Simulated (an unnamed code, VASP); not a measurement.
**In4Ga5N9 (In0.45Ga0.55N, wurtzite) in two plane-wave programs**

One calculation is typed for both programs; each brings its own data sets. How far apart do they land? The cell is invented: As first built, before any earlier steps moved the atoms or strained the cell (in the runner's words): 3x3x1 conventional cells of the GaN type (36 atoms: 18 N, 10 Ga, 8 In); Ga/In share their sites, the best of 600 random draws by like-pair counts in two shells; start lattice by linear mixing of the end members' cells; atoms moved at random by 0.02 A. It may not be a known or stable phase. Of the first pair: The structure shown is the start of the unnamed-code relaxation below; VASP solves that cell, so the two are compared at the walk's first step.

Program: the unnamed code. Level of theory: plane waves, with VASP 6.6.1 beside it; r2SCAN. Results are calculated unless marked as measured.

### Step 1. The starting structure

The cell holds 36 atoms: 18 N, 10 Ga and 8 In. Its edges and angles: a = 10.033 Å, b = 10.015 Å, c = 5.394 Å, α = 90.0°, β = 90.0°, γ = 119.8°. It derives from GaN (GaN type, space group 186), repeated 3×3×1. As first built, before any earlier steps moved the atoms or strained the cell (in the runner's words): 3x3x1 conventional cells of the GaN type (36 atoms: 18 N, 10 Ga, 8 In); Ga/In share their sites, the best of 600 random draws by like-pair counts in two shells; start lattice by linear mixing of the end members' cells; atoms moved at random by 0.02 A.

Structure file:

```cif
data_structure
_symmetry_space_group_name_H-M 'P 1'
_symmetry_Int_Tables_number 1
_cell_length_a 10.0333
_cell_length_b 10.0149
_cell_length_c 5.3937
_cell_angle_alpha 90.029
_cell_angle_beta 89.986
_cell_angle_gamma 119.827
_cell_volume 470.18
loop_
_atom_site_label
_atom_site_type_symbol
_atom_site_fract_x
_atom_site_fract_y
_atom_site_fract_z
_atom_site_occupancy
N1 N 0.09152 0.21033 0.35894 1
N2 N 0.23545 0.13177 0.89844 1
N3 N 0.10568 0.55189 0.35844 1
N4 N 0.20465 0.43484 0.89755 1
N5 N 0.09313 0.88352 0.39424 1
N6 N 0.21346 0.76111 0.89584 1
N7 N 0.46545 0.23353 0.36326 1
N8 N 0.56827 0.13167 0.86269 1
N9 N 0.45061 0.54515 0.39542 1
N10 N 0.56733 0.43875 0.86137 1
N11 N 0.45277 0.90831 0.39574 1
N12 N 0.57196 0.78638 0.89477 1
N13 N 0.77196 0.20568 0.36345 1
N14 N 0.88791 0.11019 0.86565 1
N15 N 0.77113 0.56593 0.36245 1
N16 N 0.88522 0.44288 0.90097 1
N17 N 0.79484 0.89824 0.36106 1
N18 N 0.87007 0.76841 0.86218 1
Ga19 Ga 0.10275 0.21948 0.99948 1
Ga20 Ga 0.10217 0.54782 0.00312 1
Ga21 Ga 0.45685 0.23135 0.99686 1
Ga22 Ga 0.56412 0.12094 0.49754 1
Ga23 Ga 0.56352 0.44468 0.49723 1
Ga24 Ga 0.77975 0.22157 0.99723 1
Ga25 Ga 0.88561 0.10672 0.49390 1
Ga26 Ga 0.77569 0.55581 0.99722 1
Ga27 Ga 0.78433 0.89375 0.99728 1
Ga28 Ga 0.88090 0.77686 0.49681 1
In29 In 0.22951 0.11914 0.49561 1
In30 In 0.21553 0.43692 0.50057 1
In31 In 0.10250 0.88880 0.99718 1
In32 In 0.21894 0.77615 0.50072 1
In33 In 0.44516 0.54912 0.99685 1
In34 In 0.44970 0.89953 0.99855 1
In35 In 0.56570 0.78313 0.49727 1
In36 In 0.87900 0.43983 0.49786 1
```

### Step 2. The unnamed code: relaxation, r2SCAN

The unnamed code runs on its default PAW (the set named soft_2) files.

The two programs are compared at the cell with which this relaxation starts, whose forces are those of its first step.

File input.yaml:

```yaml
crystal:
  lattice:
    - [10.03328, 0.02048, 0.00123]
    - [-4.9989, 8.6781, -0.00251]
    - [0.00066, -0.00118, 5.39374]
  atoms:
    - { symbol: "N", position: [0.09152, 0.21033, 0.35894] }
    - { symbol: "N", position: [0.23545, 0.13177, 0.89844] }
    - { symbol: "N", position: [0.10568, 0.55189, 0.35845] }
    - { symbol: "N", position: [0.20465, 0.43484, 0.89755] }
    - { symbol: "N", position: [0.09313, 0.88352, 0.39423] }
    - { symbol: "N", position: [0.21346, 0.76111, 0.89584] }
    - { symbol: "N", position: [0.46545, 0.23353, 0.36325] }
    - { symbol: "N", position: [0.56827, 0.13167, 0.86269] }
    - { symbol: "N", position: [0.45061, 0.54515, 0.39542] }
    - { symbol: "N", position: [0.56733, 0.43875, 0.86137] }
    - { symbol: "N", position: [0.45277, 0.90831, 0.39574] }
    - { symbol: "N", position: [0.57196, 0.78637, 0.89478] }
    - { symbol: "N", position: [0.77196, 0.20568, 0.36346] }
    - { symbol: "N", position: [0.88791, 0.11019, 0.86565] }
    - { symbol: "N", position: [0.77113, 0.56593, 0.36246] }
    - { symbol: "N", position: [0.88523, 0.44288, 0.90097] }
    - { symbol: "N", position: [0.79484, 0.89824, 0.36107] }
    - { symbol: "N", position: [0.87006, 0.7684, 0.86217] }
    - { symbol: Ga, position: [0.10275, 0.21948, 0.99947] }
    - { symbol: Ga, position: [0.10217, 0.54782, 0.00313] }
    - { symbol: Ga, position: [0.45684, 0.23135, 0.99686] }
    - { symbol: Ga, position: [0.56412, 0.12094, 0.49755] }
    - { symbol: Ga, position: [0.56352, 0.44468, 0.49723] }
    - { symbol: Ga, position: [0.77975, 0.22157, 0.99723] }
    - { symbol: Ga, position: [0.88561, 0.10672, 0.4939] }
    - { symbol: Ga, position: [0.77569, 0.55581, 0.99721] }
    - { symbol: Ga, position: [0.78433, 0.89375, 0.99729] }
    - { symbol: Ga, position: [0.8809, 0.77686, 0.49681] }
    - { symbol: In, position: [0.22951, 0.11914, 0.49562] }
    - { symbol: In, position: [0.21553, 0.43692, 0.50057] }
    - { symbol: In, position: [0.10251, 0.8888, 0.99717] }
    - { symbol: In, position: [0.21894, 0.77615, 0.50073] }
    - { symbol: In, position: [0.44516, 0.54912, 0.99684] }
    - { symbol: In, position: [0.4497, 0.89952, 0.99854] }
    - { symbol: In, position: [0.5657, 0.78313, 0.49727] }
    - { symbol: In, position: [0.879, 0.43983, 0.49786] }
kpoints:
  mp_grid: { grid: [2, 2, 4] }
hamiltonian:
  xc: r2scan
scf:
  occupations: { method: fermi_dirac, width: 0.01 }
output:
  forces: true
  stress: true
relax:
  f_tol: 0.02
  max_steps: 45
  cell: { stress_tol: 0.1 }
```

Launch:

```sh
dft run input.yaml --threads 8 --pin off --max-ram 15360MiB --backend cpu --events-out ev --progress --plain --runs-dir out
```

Numbers of over 12 decimals in the logs are rounded to 6 here.

Output:

```text
The last accepted step is kept in <dir> (removed where the run ends without a failure and the disk answers)
Engine: dft, aarch64-unknown-linux-gnu
Pseudopotentials: kind: paw
Pseudopotential: N, paw, valence charge 5, recommended cutoff 500 eV (meta_gga), N.paw
Pseudopotential: Ga, paw, valence charge 13, recommended cutoff 500 eV (meta_gga), Ga.paw
Pseudopotential: In, paw, valence charge 13, recommended cutoff 500 eV (meta_gga), In.paw
Functional definition: r2SCAN
  parameter k0 = 0.174
  parameter k1 = 0.065
  parameter a1 = 4.9479
  exchange = r2scan_x(k0 = k0, k1 = k1, a1 = a1)
  correlation = r2scan_c
Crystal: 36 atoms, lattice volume = 470.184 Å³
Basis set: ecut = 500 eV, 11957 PW (Γ), exchange–correlation on 300×300×160 points (64 copies of the dense FFT grid, shifted against one another)
Bands: 198, of which v1, the nominal top of the filled ones, is band 162 counted from 1 (161 counted from 0)
Symmetry: 1 space group operations
Space group: P1 (ITA 1), of the structure as read, at distance tolerance 7.8e-5 Å
k-points: 12 of 16 (time reversal used)
Non-local potential: N, projectors of the file, l = 0: 2, l = 1: 2, l = 2: 1
Non-local potential: Ga, projectors of the file, l = 0: 2, l = 1: 2, l = 2: 3, l = 3: 1
Non-local potential: In, projectors of the file, l = 0: 2, l = 1: 2, l = 2: 2, l = 3: 2
PAW form: soft (Blöchl's): semilocal exchange-correlation on the pseudo side does not see the compensation charge
PAW frozen core: N, regenerated for the run's functional (the file was generated under x = pbe(κ = 0.804, μ = 0.219515), c = pbe(β = 0.066725))
PAW frozen core: Ga, regenerated for the run's functional (the file was generated under x = pbe(κ = 0.804, μ = 0.219515), c = pbe(β = 0.066725))
PAW frozen core: In, regenerated for the run's functional (the file was generated under x = pbe(κ = 0.804, μ = 0.219515), c = pbe(β = 0.066725))
PAW one-centre angular grid: N, 302 points (default); XC on 160 Gauss nodes
PAW one-centre angular grid: Ga, 590 points (default); XC on 160 Gauss nodes
PAW one-centre angular grid: In, 590 points (default); XC on 289 of its mesh's 2783 points in the sphere
Initial density: superposition of atomic densities (neutral atoms: chi_scale 0, normalization atom), corrected by the library's trained network
Initial wavefunctions: pseudopotential atomic-orbital guess
Functional: x = r2scan, c = r2scan; τ floored in thin density (d = 2e-4 eV/Å³)
SCF iter   1: F=—  HF=-89736.532652 eV  |F-HF|=—  |Δ(HF+E_count)|=         —  Δρ=1.10e-2  dr2=2.72e-1  dr2_τ=1.53e0  ethr=1.77e-3  ⟨swp⟩=6.0  Hψ=8776  notcnv=0  defer=24
preconditioner: auto → Resta (q_TF=auto, 2.564 Å⁻¹)  ε∞=4.4  [insulator: Δε(μ)=1.004 eV  Ē_g=16.719 eV  σ=0.010 eV  W_gap=1.00  n_scr=130 (ndim 8)  ℏωp=30.8 eV  f_vac=0.009  D(μ)=0.00/eV (n_scr^D=0)  ε∞_Penn≈4.4]
SCF iter   2: F=—  HF=-89737.034326 eV  |F-HF|=—  |Δ(HF+E_count)|=   5.02e-1  Δρ=5.45e-3  dr2=9.10e-2  dr2_τ=2.78e-3  ethr=8.38e-5  ⟨swp⟩=3.0  Hψ=4824  notcnv=0  defer=360
SCF iter   3: F=—  HF=-89737.027680 eV  |F-HF|=—  |Δ(HF+E_count)|=   6.65e-3  Δρ=3.00e-3  dr2=1.96e-2  dr2_τ=1.06e-3  ethr=2.81e-5  ⟨swp⟩=3.0  Hψ=4018  notcnv=0  defer=228
automatic band count: iteration 3 solves 187 bands in place of 198: the levels show a gap, and the empty bands left out lie too high to hold charge; the band table lists the bands solved (type scf.n_extra_bands for more)
SCF iter   4: F=—  HF=-89737.027757 eV  |F-HF|=—  |Δ(HF+E_count)|=   7.69e-5  Δρ=3.25e-4  dr2=4.03e-4  dr2_τ=9.17e-5  ethr=6.06e-6  ⟨swp⟩=3.0  Hψ=3923  notcnv=0  defer=228
SCF iter   5: F=—  HF=-89737.027990 eV  |F-HF|=—  |Δ(HF+E_count)|=   2.33e-4  Δρ=1.41e-4  dr2=6.93e-5  dr2_τ=9.70e-6  ethr=1.24e-7  ⟨swp⟩=2.0  Hψ=3960  notcnv=0  defer=228
SCF iter   6: F=—  HF=-89737.028211 eV  |F-HF|=—  |Δ(HF+E_count)|=   2.21e-4  Δρ=6.66e-5  dr2=2.23e-5  dr2_τ=3.20e-6  ethr=2.14e-8  ⟨swp⟩=2.0  Hψ=3960  notcnv=0  defer=228
SCF iter   7: F=—  HF=-89737.028210 eV  |F-HF|=—  |Δ(HF+E_count)|=   7.41e-7  Δρ=1.24e-5  dr2=6.44e-7  dr2_τ=7.54e-8  ethr=6.90e-9  ⟨swp⟩=2.0  Hψ=3951  notcnv=0  defer=228
SCF iter   8: F=—  HF=-89737.028210 eV  |F-HF|=—  |Δ(HF+E_count)|=   2.93e-7  Δρ=6.21e-6  dr2=1.97e-7  dr2_τ=2.34e-8  ethr=3.09e-11  ⟨swp⟩=4.9  Hψ=8248  notcnv=0
SCF iter   9: F=-89737.028210 eV  HF=-89737.028210 eV  |F-HF|=1.02e-9  |Δ(HF+E_count)|=   1.47e-8  Δρ=1.77e-6  dr2=1.53e-8  dr2_τ=7.28e-10  ethr=3.09e-11  ⟨swp⟩=4.0  Hψ=6827  notcnv=0
SCF 1 converged in 9 iterations: F = -89737.028210 eV  dr2 = 1.53e-8
  greatest PAW one-centre occupation: 0.995 electrons in one spin orbital (limit 2), on the Ga atom at site 24 (counted from 0), in its partial waves of l = 2
[...]
relax step   2: F+E_penalty+E_count = -89737.03301227 eV  Δ(F+E_penalty+E_count) = -4.802e-3 eV  max|allowed force component| = 1.994e-2 eV/Å  Δτ_max = 0.0056 Å  P = +0.006 GPa  Ω = 471.862 Å³  energy of the carried Pulay correction = -7.341e-4 eV  (6 SCF iters, dr2 threshold 1.34e-6 eV, accepted)
Initial wavefunctions: pseudopotential atomic-orbital guess (no wavefunctions were taken with the density)
iter 1 solved again at ethr=2.90e-8 eV; its pass at ethr=3.10e-3 eV (dr2=9.41e-5 eV) is discarded
[...]
basis re-selected at this cell: Δ(F+E_penalty+E_count) = -6.307e-4 eV, ΔP = +0.001 GPa vs the last step (what re-selecting the basis moved, of the pressure what is left beyond the Pulay correction that the steps carried, after the strain that the cell walked since its last selection, with what the two solves' SCF thresholds leave and, on support functions, any second-order correction that the steps lacked; it is no m [...]
SCF converged after 5 iterations
Free energy (F): -89737.033643 eV
Harris-Foulkes:  -89737.033643 eV  (|F-HF|=2.91e-11)
Internal energy: -89737.033643 eV  (E = F + TS)
E sigma→0 (E₀):  -89737.033643 eV
Fermi energy:    10.042951 eV
--- Per-component energies (eV) ---
  E_band       = -222.001910
  E_kinetic    = 5461.558238
  E_local      = -30124.279100  (includes V_loc(G=0)·N_el)
  E_nonlocal   = 8088.960761
  E_hartree    = 13178.530263
  E_xc         = -3291.151475
  E_vxc        = -2949.594798  (∫ρ·V_xc dr)
  E_paw        = -55910.050503  (= ΣΔE_a)
  E_vpaw       = -7230.083601  (= ΣTr[D̂ρ^β])
  E_aug_tail   = -0.000086  (compensation charges beyond the density's cutoff)
  E_vtau       = 174.374235  (kinetic-family band-sum trace: ∫τ·v_τ [+ j·A + Jᵃ·Aᵃ] dr)
  E_ewald      = -27141.263246
  E_core_change = 0.661506  (= ΣΔE_core)
  E_smearing   = -0.000000  (= −TS)
  E_closure    = 0.000000  (closes the sum)
  Σ components = -89737.033643   (vs F -89737.033643, Δ=0.00e0)
--- Forces (eV/Å), atoms counted from 1 ---
  atom   1  N     -0.00518096    -0.00313794    -0.00105369
  atom   2  N      0.00158783    -0.01505872    -0.00661319
  atom   3  N      0.00023804     0.00065282    -0.00308992
  atom   4  N      0.00499895    -0.00389588     0.00144582
  atom   5  N     -0.00049824     0.00021321     0.01064138
  atom   6  N      0.00330645     0.01030438     0.00131288
  atom   7  N     -0.00166507    -0.00004623     0.00359030
  atom   8  N     -0.00119997    -0.00693339     0.00204037
  atom   9  N     -0.00288435    -0.00595906     0.01053955
  atom  10  N      0.00145250    -0.00253148     0.00726228
  atom  11  N     -0.00748357     0.00245717     0.01040121
  atom  12  N      0.00205848     0.00481024     0.00975501
  atom  13  N     -0.00286489     0.00069730     0.00421472
  atom  14  N      0.00574347    -0.00469383     0.00211375
  atom  15  N     -0.00164980    -0.00388256     0.00496900
  atom  16  N      0.00347414    -0.00064324     0.00104818
  atom  17  N      0.00014956     0.00162816     0.00966322
  atom  18  N      0.00513877     0.00655988     0.00327381
  atom  19  Ga    -0.00392732     0.01991730     0.01244621
  atom  20  Ga     0.00620980     0.00611387     0.00928487
  atom  21  Ga     0.01866938     0.01144176    -0.00129297
  atom  22  Ga     0.00068335    -0.01518462    -0.00315219
  atom  23  Ga    -0.01221633     0.00560955    -0.00178155
  atom  24  Ga    -0.01469877     0.00094514     0.00743751
[...]
atom  29  In     0.00361956    -0.00128294    -0.00622144
  atom  30  In    -0.00397748     0.00425039    -0.00502185
  atom  31  In     0.00717725    -0.00238144    -0.01741961
  atom  32  In     0.00357282    -0.00426429    -0.00812873
  atom  33  In    -0.00406148     0.00045569    -0.01257730
  atom  34  In    -0.00435302     0.00006487    -0.01366058
  atom  35  In    -0.00628188    -0.00199988    -0.01022742
  atom  36  In     0.00958507     0.00406965    -0.00714299
  max |Σ_I F_I| component: 7.81e-5 eV/Å
--- Stress (GPa, compression-positive) ---
        0.001937      -0.022118      -0.000054
       -0.022118      -0.014425       0.006202
       -0.000055       0.006201       0.034888
  P = ⅓ Tr σ = 0.0075 GPa (0.075 kbar)
--- Relaxed structure (2 steps of the walk, 2 accepted, 1 SCFs on fresh bases) ---
  F+E_penalty+E_count = -89737.03364296 eV   max|allowed force component| = 1.992e-2 eV/Å   (the final SCF, on the basis selected at the relaxed cell)
  cell:  # Å, volume = 471.8622 Å³
    - [10.049603, 0.023258, 0.00144553]
    - [-5.004657, 8.691316, -0.00277032]
    - [0.000776639, -0.00127644, 5.395135]
  atoms:
    - { symbol: N, position: [0.091226, 0.210172, 0.358823] }
    - { symbol: N, position: [0.235746, 0.132175, 0.899009] }
    - { symbol: N, position: [0.105511, 0.551792, 0.358678] }
    - { symbol: N, position: [0.204234, 0.434624, 0.898197] }
    - { symbol: N, position: [0.092833, 0.883380, 0.394953] }
    - { symbol: N, position: [0.213192, 0.760714, 0.896653] }
    - { symbol: N, position: [0.466014, 0.233841, 0.363040] }
    - { symbol: N, position: [0.568553, 0.132000, 0.862505] }
    - { symbol: N, position: [0.450685, 0.544949, 0.396091] }
    - { symbol: N, position: [0.567611, 0.438753, 0.861113] }
    - { symbol: N, position: [0.452892, 0.908614, 0.396489] }
    - { symbol: N, position: [0.572218, 0.786512, 0.895437] }
    - { symbol: N, position: [0.771852, 0.205364, 0.363129] }
    - { symbol: N, position: [0.887964, 0.110146, 0.865316] }
    - { symbol: N, position: [0.770992, 0.566144, 0.362109] }
    - { symbol: N, position: [0.885190, 0.442851, 0.901441] }
    - { symbol: N, position: [0.795000, 0.898292, 0.360709] }
    - { symbol: N, position: [0.869761, 0.768266, 0.861859] }
    - { symbol: Ga, position: [0.102575, 0.219451, 0.999521] }
    - { symbol: Ga, position: [0.101869, 0.547586, 0.00359448] }
    - { symbol: Ga, position: [0.457234, 0.231671, 0.996546] }
    - { symbol: Ga, position: [0.564383, 0.121092, 0.497292] }
    - { symbol: Ga, position: [0.563783, 0.444794, 0.496967] }
    - { symbol: Ga, position: [0.779825, 0.221598, 0.996905] }
    - { symbol: Ga, position: [0.885549, 0.106540, 0.493223] }
    - { symbol: Ga, position: [0.775643, 0.555828, 0.996847] }
    - { symbol: Ga, position: [0.784370, 0.893777, 0.996953] }
    - { symbol: Ga, position: [0.880755, 0.776872, 0.496418] }
    - { symbol: In, position: [0.229634, 0.119269, 0.495147] }
    - { symbol: In, position: [0.215330, 0.436725, 0.500455] }
    - { symbol: In, position: [0.102153, 0.888693, 0.997334] }
    - { symbol: In, position: [0.218837, 0.776029, 0.500878] }
    - { symbol: In, position: [0.445181, 0.548980, 0.996831] }
    - { symbol: In, position: [0.449786, 0.899702, 0.998637] }
    - { symbol: In, position: [0.566034, 0.783261, 0.497301] }
    - { symbol: In, position: [0.878727, 0.439695, 0.497358] }
```

Wall time 83 s (8 threads of Arm Neoverse V2, shared host); peak memory 4.5 GiB.

Reading the cycles: dr2 is the Hartree energy of the density residual (eV), the measure of convergence; HF is the Harris–Foulkes estimate of the energy, which meets the free energy F at convergence.

(Part 1 of 2 ends here.)

[Lines on the potential files, build, host, timing and source positions are cut from VASP's logs without a mark.]

[Logs are printed without paths, hosts, clocks, repeated set-up lines and the standing remarks that a program may print on its own settings, such as how far it seeks lower states.]

[Hosts, paths, dates, database ids (printed as entryN), source tags and the programs' standing remarks are cut or masked in the printed files.]

[VASP runs that did not converge can be left out without a line of their own.]
